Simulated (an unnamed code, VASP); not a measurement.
# Cross-check of GaN between VASP and the unnamed code, part 3 of 3

One calculation is typed for both programs; each brings its own data sets. How far apart do they land? The cell is taken from a series of runs on this material, whose earlier steps may have relaxed, scaled, displaced or heated it; both programs get it as it stands.

VASP 6.6.1 and the unnamed code.

So far: The starting structure; VASP: zone-centre phonons, PBE.

**3. The unnamed code: zone-centre phonons, PBE**

Level of this step: the unnamed code beside VASP: Kohn-Sham DFT, plane waves, PBE (unnamed code).

The unnamed code runs on its PAW soft_1 files.

The same cell, functional and mesh now go to the unnamed code, which takes its cutoff from its data sets.

The input, input.yaml:

```yaml
crystal:
  lattice:
    - [3.2399082628, 0.0, 0.0]
    - [-1.6199541314, 2.8058428615, 0.0]
    - [0.0, 0.0, 5.2784118254]
  atoms:
    - { symbol: "N", position: [0.3333333333, 0.6666666667, 0.3758926846] }
    - { symbol: "N", position: [0.6666666667, 0.3333333333, 0.8758926846] }
    - { symbol: Ga, position: [0.3333333333, 0.6666666667, -0.0008926846] }
    - { symbol: Ga, position: [0.6666666667, 0.3333333333, 0.4991073154] }
kpoints:
  mp_grid: { grid: [18, 18, 8] }
hamiltonian:
  xc: pbe
  pseudopotentials: { kind: paw, paw: { folder: soft_1 } }
scf:
  occupations: { method: fixed }
output:
  eigenvalues: true
phonons:
  method: dfpt
  dielectric: true
  rigid_motions: translations
```

Run with:

```bash
$ dft run input.yaml --threads 4 --pin off --max-ram 16384MiB --backend cpu --events-out ev --progress --plain --runs-dir out
```

Numbers of over 12 decimals in the logs are rounded to 6 here.

The program printed:

```text
Engine: dft, aarch64-unknown-linux-gnu
Pseudopotentials: kind: paw
Pseudopotential: N, paw, valence charge 5, recommended cutoff 420 eV (normal), soft_1/N.paw
Pseudopotential: Ga, paw, valence charge 13, recommended cutoff 420 eV (normal), soft_1/Ga.paw
Functional definition: PBE
  parameter kappa = 0.804
  parameter beta = 0.066725
  exchange = pbe_x(kappa = kappa, mu = beta*pi^2/3)
  correlation = pbe_c(beta = beta)
Crystal: 4 atoms, lattice volume = 47.984 Å³
Basis set: ecut = 420 eV, 941 PW (Γ), exchange–correlation on 48×48×72 points (8 copies of the dense FFT grid, shifted against one another)
Bands: 22, of which v1, the nominal top of the filled ones, is band 18 counted from 1 (17 counted from 0)
Symmetry: 12 space group operations
k-points: 695 of 2592 (irreducible under 2 space group operations, time reversal used)
Non-local potential: N, projectors of the file, l = 0: 2, l = 1: 2, l = 2: 1
Non-local potential: Ga, projectors of the file, l = 0: 2, l = 1: 2, l = 2: 3, l = 3: 1
PAW form: soft (Blöchl's): semilocal exchange-correlation on the pseudo side does not see the compensation charge
PAW one-centre angular grid: N, 110 points (default); XC on 64 Gauss nodes
PAW one-centre angular grid: Ga, 590 points (default); XC on 64 Gauss nodes
Initial density: superposition of atomic densities (chi_scale 0.1, normalization cell, long waves kept (reshape's long-wave potential 0.00 eV rms))
Initial wavefunctions: pseudopotential atomic-orbital guess
Functional: x = pbe(κ = 0.804, μ = 0.219515), c = pbe(β = 0.066725)
SCF iter   1: F=—  HF=-8337.089465 eV  |F-HF|=—  |Δ(HF+E_count)|=         —  Δρ=1.06e-1  dr2=4.69e0  ethr=3.10e-3  ⟨swp⟩=4.0  Hψ=53572  notcnv=0  defer=114
preconditioner: auto → Resta (q_TF=auto, 2.601 Å⁻¹)  ε∞=4.8  [insulator: Δε(μ)=2.359 eV  Ē_g=16.535 eV  n_scr=22 (ndim 8)  ℏωp=32.2 eV  f_vac=0.000  ε∞_Penn≈4.8]
SCF iter   2: F=—  HF=-8335.934173 eV  |F-HF|=—  |Δ(HF+E_count)|=    1.16e0  Δρ=4.54e-2  dr2=5.14e-1  ethr=3.10e-3  ⟨swp⟩=2.1  Hψ=34317  notcnv=0  defer=377
SCF iter   3: F=—  HF=-8335.850749 eV  |F-HF|=—  |Δ(HF+E_count)|=   8.34e-2  Δρ=1.77e-2  dr2=1.12e-1  ethr=1.43e-3  ⟨swp⟩=2.0  Hψ=16787  notcnv=0  defer=1371
SCF iter   4: F=—  HF=-8335.836619 eV  |F-HF|=—  |Δ(HF+E_count)|=   1.41e-2  Δρ=3.06e-3  dr2=5.73e-3  ethr=3.10e-4  ⟨swp⟩=3.0  Hψ=29124  notcnv=0  defer=1381
SCF iter   5: F=—  HF=-8335.836290 eV  |F-HF|=—  |Δ(HF+E_count)|=   3.29e-4  Δρ=2.75e-3  dr2=2.18e-3  ethr=1.59e-5  ⟨swp⟩=2.0  Hψ=29113  notcnv=0  defer=1387
SCF iter   6: F=—  HF=-8335.837517 eV  |F-HF|=—  |Δ(HF+E_count)|=   1.23e-3  Δρ=9.48e-4  dr2=3.30e-4  ethr=6.05e-6  ⟨swp⟩=3.0  Hψ=29193  notcnv=0  defer=1387
SCF iter   7: F=—  HF=-8335.837777 eV  |F-HF|=—  |Δ(HF+E_count)|=   2.60e-4  Δρ=2.02e-4  dr2=2.00e-5  ethr=9.16e-7  ⟨swp⟩=2.0  Hψ=28271  notcnv=0  defer=1374
SCF iter   8: F=—  HF=-8335.837796 eV  |F-HF|=—  |Δ(HF+E_count)|=   1.98e-5  Δρ=2.64e-5  dr2=2.80e-7  ethr=5.54e-8  ⟨swp⟩=2.0  Hψ=27895  notcnv=0  defer=35
SCF iter   9: F=—  HF=-8335.837797 eV  |F-HF|=—  |Δ(HF+E_count)|=   7.30e-7  Δρ=3.09e-6  dr2=4.69e-9  ethr=7.78e-10  ⟨swp⟩=2.1  Hψ=26937  notcnv=0
SCF iter  10: F=-8335.837797 eV  HF=-8335.837797 eV  |F-HF|=7.28e-11  |Δ(HF+E_count)|=   5.33e-9  Δρ=5.23e-7  dr2=9.53e-11  ethr=1.00e-12  ⟨swp⟩=5.7  Hψ=97905  notcnv=0
SCF 1 converged in 10 iterations: F = -8335.837797 eV  dr2 = 9.53e-11
  greatest PAW one-centre occupation: 0.995 electrons in one spin orbital (limit 2), on the Ga atom at site 3 (counted from 0), in its partial waves of l = 2
DFPT response loops at Γ: preconditioner auto → Resta (q_TF=auto, 2.601 Å⁻¹)  ε∞=6.2 (no band partly filled); β = 1.00, the filter's whole step (`scf.mixing.beta` (0.50) is not read by the response loops at its default; to damp them type it under 1.00, their step now; it binds the ground state too); Broyden in place of MSR1
── the response to a field inside a basis, on 18×18×8 k-points: an SCF that follows is theirs, and a resumed run solves both again ──
Bands: 19, of which v1, the nominal top of the filled ones, is band 18 counted from 1 (17 counted from 0)
k-points: 360 of 2592 (irreducible under 4 space group operations, time reversal used)
Initial density: handed on by an earlier stage of this run
Initial wavefunctions: pseudopotential atomic-orbital guess (no wavefunctions were taken with the density)
Eigensolver: Dense (360 Hₖ)
SCF iter   1: F=—  HF=-8335.835431 eV  |F-HF|=—  |Δ(HF+E_count)|=         —  Δρ=3.71e-4  dr2=2.13e-5  ethr=1.00e-1
preconditioner: auto → Resta (q_TF=auto, 2.601 Å⁻¹)  ε∞=5.9  [insulator: Δε(μ)=1.819 eV  Ē_g=14.563 eV  n_scr=22 (ndim 8)  ℏωp=32.2 eV  f_vac=0.012  ε∞_Penn≈5.9]
SCF iter   2: F=—  HF=-8335.835435 eV  |F-HF|=—  |Δ(HF+E_count)|=   3.20e-6  Δρ=3.00e-4  dr2=1.81e-5  ethr=5.90e-8
SCF iter   3: F=—  HF=-8335.835435 eV  |F-HF|=—  |Δ(HF+E_count)|=   6.49e-7  Δρ=4.26e-5  dr2=4.52e-7  ethr=5.02e-8
SCF iter   4: F=—  HF=-8335.835433 eV  |F-HF|=—  |Δ(HF+E_count)|=   2.47e-6  Δρ=1.18e-5  dr2=3.23e-8  ethr=1.26e-9
SCF iter   5: F=-8335.835433 eV  HF=-8335.835433 eV  |F-HF|=2.34e-9  |Δ(HF+E_count)|=   1.88e-7  Δρ=3.91e-6  dr2=4.19e-9  ethr=8.98e-11
SCF 1 converged in 5 iterations: F = -8335.835433 eV  dr2 = 4.19e-9
  greatest PAW one-centre occupation: 0.995 electrons in one spin orbital (limit 2), on the Ga atom at site 2 (counted from 0), in its partial waves of l = 2
DFPT response loops at Γ: preconditioner auto → Resta (q_TF=auto, 2.601 Å⁻¹)  ε∞=5.7 (no band partly filled); β = 1.00, the filter's whole step (`scf.mixing.beta` (0.50) is not read by the response loops at its default; to damp them type it under 1.00, their step now; it binds the ground state too); Broyden in place of MSR1
WARN: field response: ε∞ stands inside a basis, on 18×18×8 points; the force constants stand on the 18×18×8 k-mesh, whose period is 12.20 times the interband length at k = (0.0000, 0.0000, 0.0000), direct gap 1.579 eV, under 14: take them and everything formed from them as unconverged, and compare with a denser kpoints.mp_grid
SCF converged after 10 iterations
Free energy (F): -8335.837797 eV
Harris-Foulkes:  -8335.837797 eV  (|F-HF|=7.28e-11)
Internal energy: -8335.837797 eV  (E = F + TS)
E sigma→0 (E₀):  -8335.837797 eV
Fermi energy:    8.958443 eV
--- Per-component energies (eV) ---
  E_band       = -33.852475
  E_kinetic    = 478.006938
  E_local      = -2909.719416  (includes V_loc(G=0)·N_el)
  E_nonlocal   = -109.666719
  E_hartree    = 1819.787655
  E_xc         = -243.377640
  E_vxc        = -260.197863  (∫ρ·V_xc dr)
  E_paw        = -4248.871716  (= ΣΔE_a)
  E_vpaw       = -871.852332  (= ΣTr[D̂ρ^β])
  E_aug_tail   = 0.001585  (compensation charges beyond the density's cutoff)
  E_ewald      = -3121.998484
  E_smearing   = -0.000000  (= −TS)
  E_closure    = -0.000000  (closes the sum)
  Σ components = -8335.837797   (vs F -8335.837797, Δ=0.00e0)
--- Band table (eV; the first three rows and the last of 695) ---
  k-point 0: bands = [... 14 lower, 7.9873, 8.9248, 8.9584, 8.9584, 10.5374, 12.8971, 17.8664, 18.5860]
  k-point 1: bands = [... 14 lower, 8.0224, 8.3920, 8.9196, 8.9196, 11.0051, 12.9289, 17.7563, 18.6047]
  k-point 2: bands = [... 14 lower, 8.1232, 8.1232, 8.8099, 8.8099, 11.7768, 13.0022, 17.4842, 18.2087]
  k-point 694: bands = [... 14 lower, 5.1492, 5.4574, 6.9133, 7.3166, 14.7029, 15.1130, 16.2450, 16.6962]
--- Phonons (Γ-DFPT): 4 representative perturbations + reference, on 695 of 2592 k-points (Σ response iterations 14) ---
  k mesh reduced under 2 symmetry operations, with k and −k counted as one. Each operation leaves every solved perturbation unchanged. A smaller set is not considered because the run solves the response to a homogeneous field
  ASR residual: 2.837e-4 → 0.000e0 eV/Å²; symmetrization residual: 7.697e-6 eV/Å²
  ASR residual per site (eV/Å²): 2.31e-4 2.31e-4 2.84e-4 2.84e-4
  Γ frequencies (cm⁻¹): 0.00 0.00 0.00 136.73 136.73 312.33 485.31 508.66 508.66 514.81 514.81 639.13
  ε∞ (high-frequency dielectric tensor):
        6.081132     0.000000    -0.000000
        0.000000     6.081132     0.000000
       -0.000000     0.000000     6.273170
  ε⁰ (static dielectric tensor: ions relaxed, cell fixed):
       10.837316     0.000000     0.000000
        0.000000    10.837316     0.000000
        0.000000     0.000000    12.086482
  ε⁰ − ε∞ (ionic part):
        4.756185    -0.000000     0.000000
       -0.000000     4.756185     0.000000
        0.000000     0.000000     5.813312
  softest optical mode at Γ: 136.73 cm⁻¹; the repairs (sum rule, projections) moved no ω² at Γ by more than (2.51 cm⁻¹)²
  Born effective charges Z* (e; rows j = field, columns β = displacement):
    site 0:
        -2.64546    0.00000    0.00000
        -0.00000   -2.64546   -0.00000
         0.00000   -0.00000   -2.79046
    site 1:
        -2.64546   -0.00000    0.00000
         0.00000   -2.64546   -0.00000
         0.00000   -0.00000   -2.79046
    site 2:
         2.64546    0.00000   -0.00000
         0.00000    2.64546    0.00000
        -0.00000    0.00000    2.79046
    site 3:
         2.64546   -0.00000   -0.00000
         0.00000    2.64546    0.00000
        -0.00000    0.00000    2.79046
  Z* charge neutrality: 2.915e-3 e pre-enforcement
  solved inside a basis spanned on kpoints, on 18×18×8 k-points, its susceptibility summed on 22×22×12: ε∞ is read to err by 2.1e-2, Z* by 2.0e-2 e (field_mesh: kpoints solves on kpoints); Z* is corrected for what the basis lacks
  optical modes at Γ without the LO–TO term, one row a degenerate level:
      ω (cm⁻¹)  modes    IR ((D/Å)²/amu)
        136.73      2             0.0000
        312.33      1             0.0000
        485.31      1            30.8038
[...]
optical modes at Γ + LO–TO along q̂ = [1.0000, 0.0000, 0.0000]:
      ω (cm⁻¹)  modes    IR ((D/Å)²/amu)
[...]
optical modes at Γ + LO–TO along q̂ = [0.0000, 1.0000, 0.0000]:
      ω (cm⁻¹)  modes    IR ((D/Å)²/amu)
[...]
639.13      1             0.0000
        679.04      1            27.6857
  optical modes at Γ + LO–TO along q̂ = [0.0000, 0.0000, 1.0000]:
      ω (cm⁻¹)  modes    IR ((D/Å)²/amu)
        136.73      2             0.0000
        312.33      1             0.0000
        508.66      2            55.3714
        514.81      2             0.0000
        639.13      1             0.0000
        673.64      1            30.8038
```

Wall time 3.4 min (4 threads of Arm Neoverse V2, shared host); peak memory 3.2 GiB.

Reading the cycles: dr2 is the Hartree energy of the density residual (eV), the measure of convergence; HF is the Harris–Foulkes estimate of the energy, which meets the free energy F at convergence.

**4. Comparison**

Known differences besides the potentials themselves: fixed occupations in the unnamed code, narrow Gaussian smearing in VASP; VASP's response is taken on the typed mesh, the unnamed code refines its own for the field response alone; the cutoff is 420 eV in the unnamed code and 600 eV in VASP; VASP's log repeats an internal error in its field response. Total energies have different zeros and are not compared.

Both answers:

| quantity | unnamed code | VASP | difference |
| --- | --- | --- | --- |
| ε∞ xx | 6.08 | 6.04 | +0.74 % |
| ε∞ yy | 6.08 | 6.04 | +0.74 % |
| ε∞ zz | 6.27 | 6.24 | +0.51 % |
| Born charge of N1 (mean of the diagonal) (e) | -2.69 | -2.69 | 0.00 |
| Born charge of Ga3 (mean of the diagonal) (e) | 2.69 | 2.69 | 0.00 |
| optical mode 1 to 2 (cm⁻¹) | 136.7 | 136.4 | +0.22 % |
| optical mode 3 (cm⁻¹) | 312.3 | 313.6 | -0.40 % |
| optical mode 4 (cm⁻¹) | 485.3 | 482.5 | +0.59 % |
| optical mode 5 to 6 (cm⁻¹) | 508.7 | 505.9 | +0.54 % |
| optical mode 7 to 8 (cm⁻¹) | 514.8 | 511.9 | +0.56 % |
| optical mode 9 (cm⁻¹) | 639.1 | 637.6 | +0.24 % |

Modes are paired by rising frequency, not by their patterns, so a pair may set unlike modes beside each other; they are those without the splitting of longitudinal modes.

**5. Outcome**

```
r.m.s. difference of the optical zone-centre modes, each program's sorted by frequency (zone-centre phonons, PBE) : 2.2 cm⁻¹
difference in ε∞ xx (zone-centre phonons, PBE)                                                                    : +0.7 %
```

What this shows: The r.m.s. difference of the optical zone-centre modes, each program's sorted by frequency is 2.2 cm⁻¹ (zone-centre phonons, PBE). Among the rows given in per cent, the largest difference of the zone-centre phonons, PBE pair is in ε∞ xx, +0.7 %. How closely two codes agree says nothing of how well the functional describes the real material.

[Lines on the potential files, build, host, timing and source positions are cut from VASP's logs without a mark.]

[Logs are printed without paths, hosts, clocks, repeated set-up lines and the standing remarks that a program may print on its own settings, such as how far it seeks lower states.]

[Hosts, paths, dates, database ids (printed as entryN), source tags and the programs' standing remarks are cut or masked in the printed files.]

[VASP runs that did not converge can be left out without a line of their own.]
